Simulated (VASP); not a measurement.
Input of a VASP 6.6.1 run:

The input INCAR:

```
PREC = Accurate ; ENCUT = 600
EDIFF = 1E-6 ; ISMEAR = 0
SIGMA = 0.1 ; LREAL = False
LASPH = True ; NELM = 100
ALGO = Fast ; ISIF = 3
LWAVE = False ; LCHARG = False
GGA = PE ; IBRION = 2
NSW = 100 ; EDIFFG = -0.01
```

Contents of KPOINTS:

```
regular mesh
0
Gamma
  18 18 12
```

File POSCAR:

```
LaC2
1.0
    3.0264455586      0.0000000000      0.0000000000
   -1.5132227793      2.6209787369      0.0000000000
    0.0000000000      0.0000000000      4.2900559791
La C
1 2
Direct
    0.0000000000      0.0000000000      0.0000000000
    0.3333333333      0.6666666667      0.5000000000
    0.6666666667      0.3333333333      0.5000000000
```

Potentials or basis: VASP PAW PBE potentials, release 64 (La, C).

Command:

```sh
$ cat potpaw_PBE.64/La/POTCAR potpaw_PBE.64/C/POTCAR > POTCAR
$ mpirun -np 1 vasp_std > vasp.out
```

**Question.** Estimate the relaxed volume.

**Answer.** 11.42 Å³/atom.

**Question.** What does it give for the band gap on the k mesh?

**Answer.** None (metal or under the smearing width).

**Question.** Predict the space group after relaxing (to 0.05 Å).

**Answer.** P6/mmm (No. 191).

Final structure:
```cif
data_structure
_symmetry_space_group_name_H-M 'P 1'
_symmetry_Int_Tables_number 1
_cell_length_a 3.0454
_cell_length_b 3.0454
_cell_length_c 4.2657
_cell_angle_alpha 90.000
_cell_angle_beta 90.000
_cell_angle_gamma 120.000
_cell_volume 34.26
loop_
_atom_site_label
_atom_site_type_symbol
_atom_site_fract_x
_atom_site_fract_y
_atom_site_fract_z
_atom_site_occupancy
La1 La 0.00000 0.00000 0.00000 1
C1 C 0.33333 0.66667 0.50000 1
C2 C 0.66667 0.33333 0.50000 1
```

Spin-orbit coupling is left out, which matters for the levels of La.

Time and hardware: the PBE cell relaxation behind this (3 atoms in its input) took 8.8 min on one MPI rank of Intel Xeon Platinum 8259CL (Skylake/Cascade Lake). The host was shared, so the time is rough.
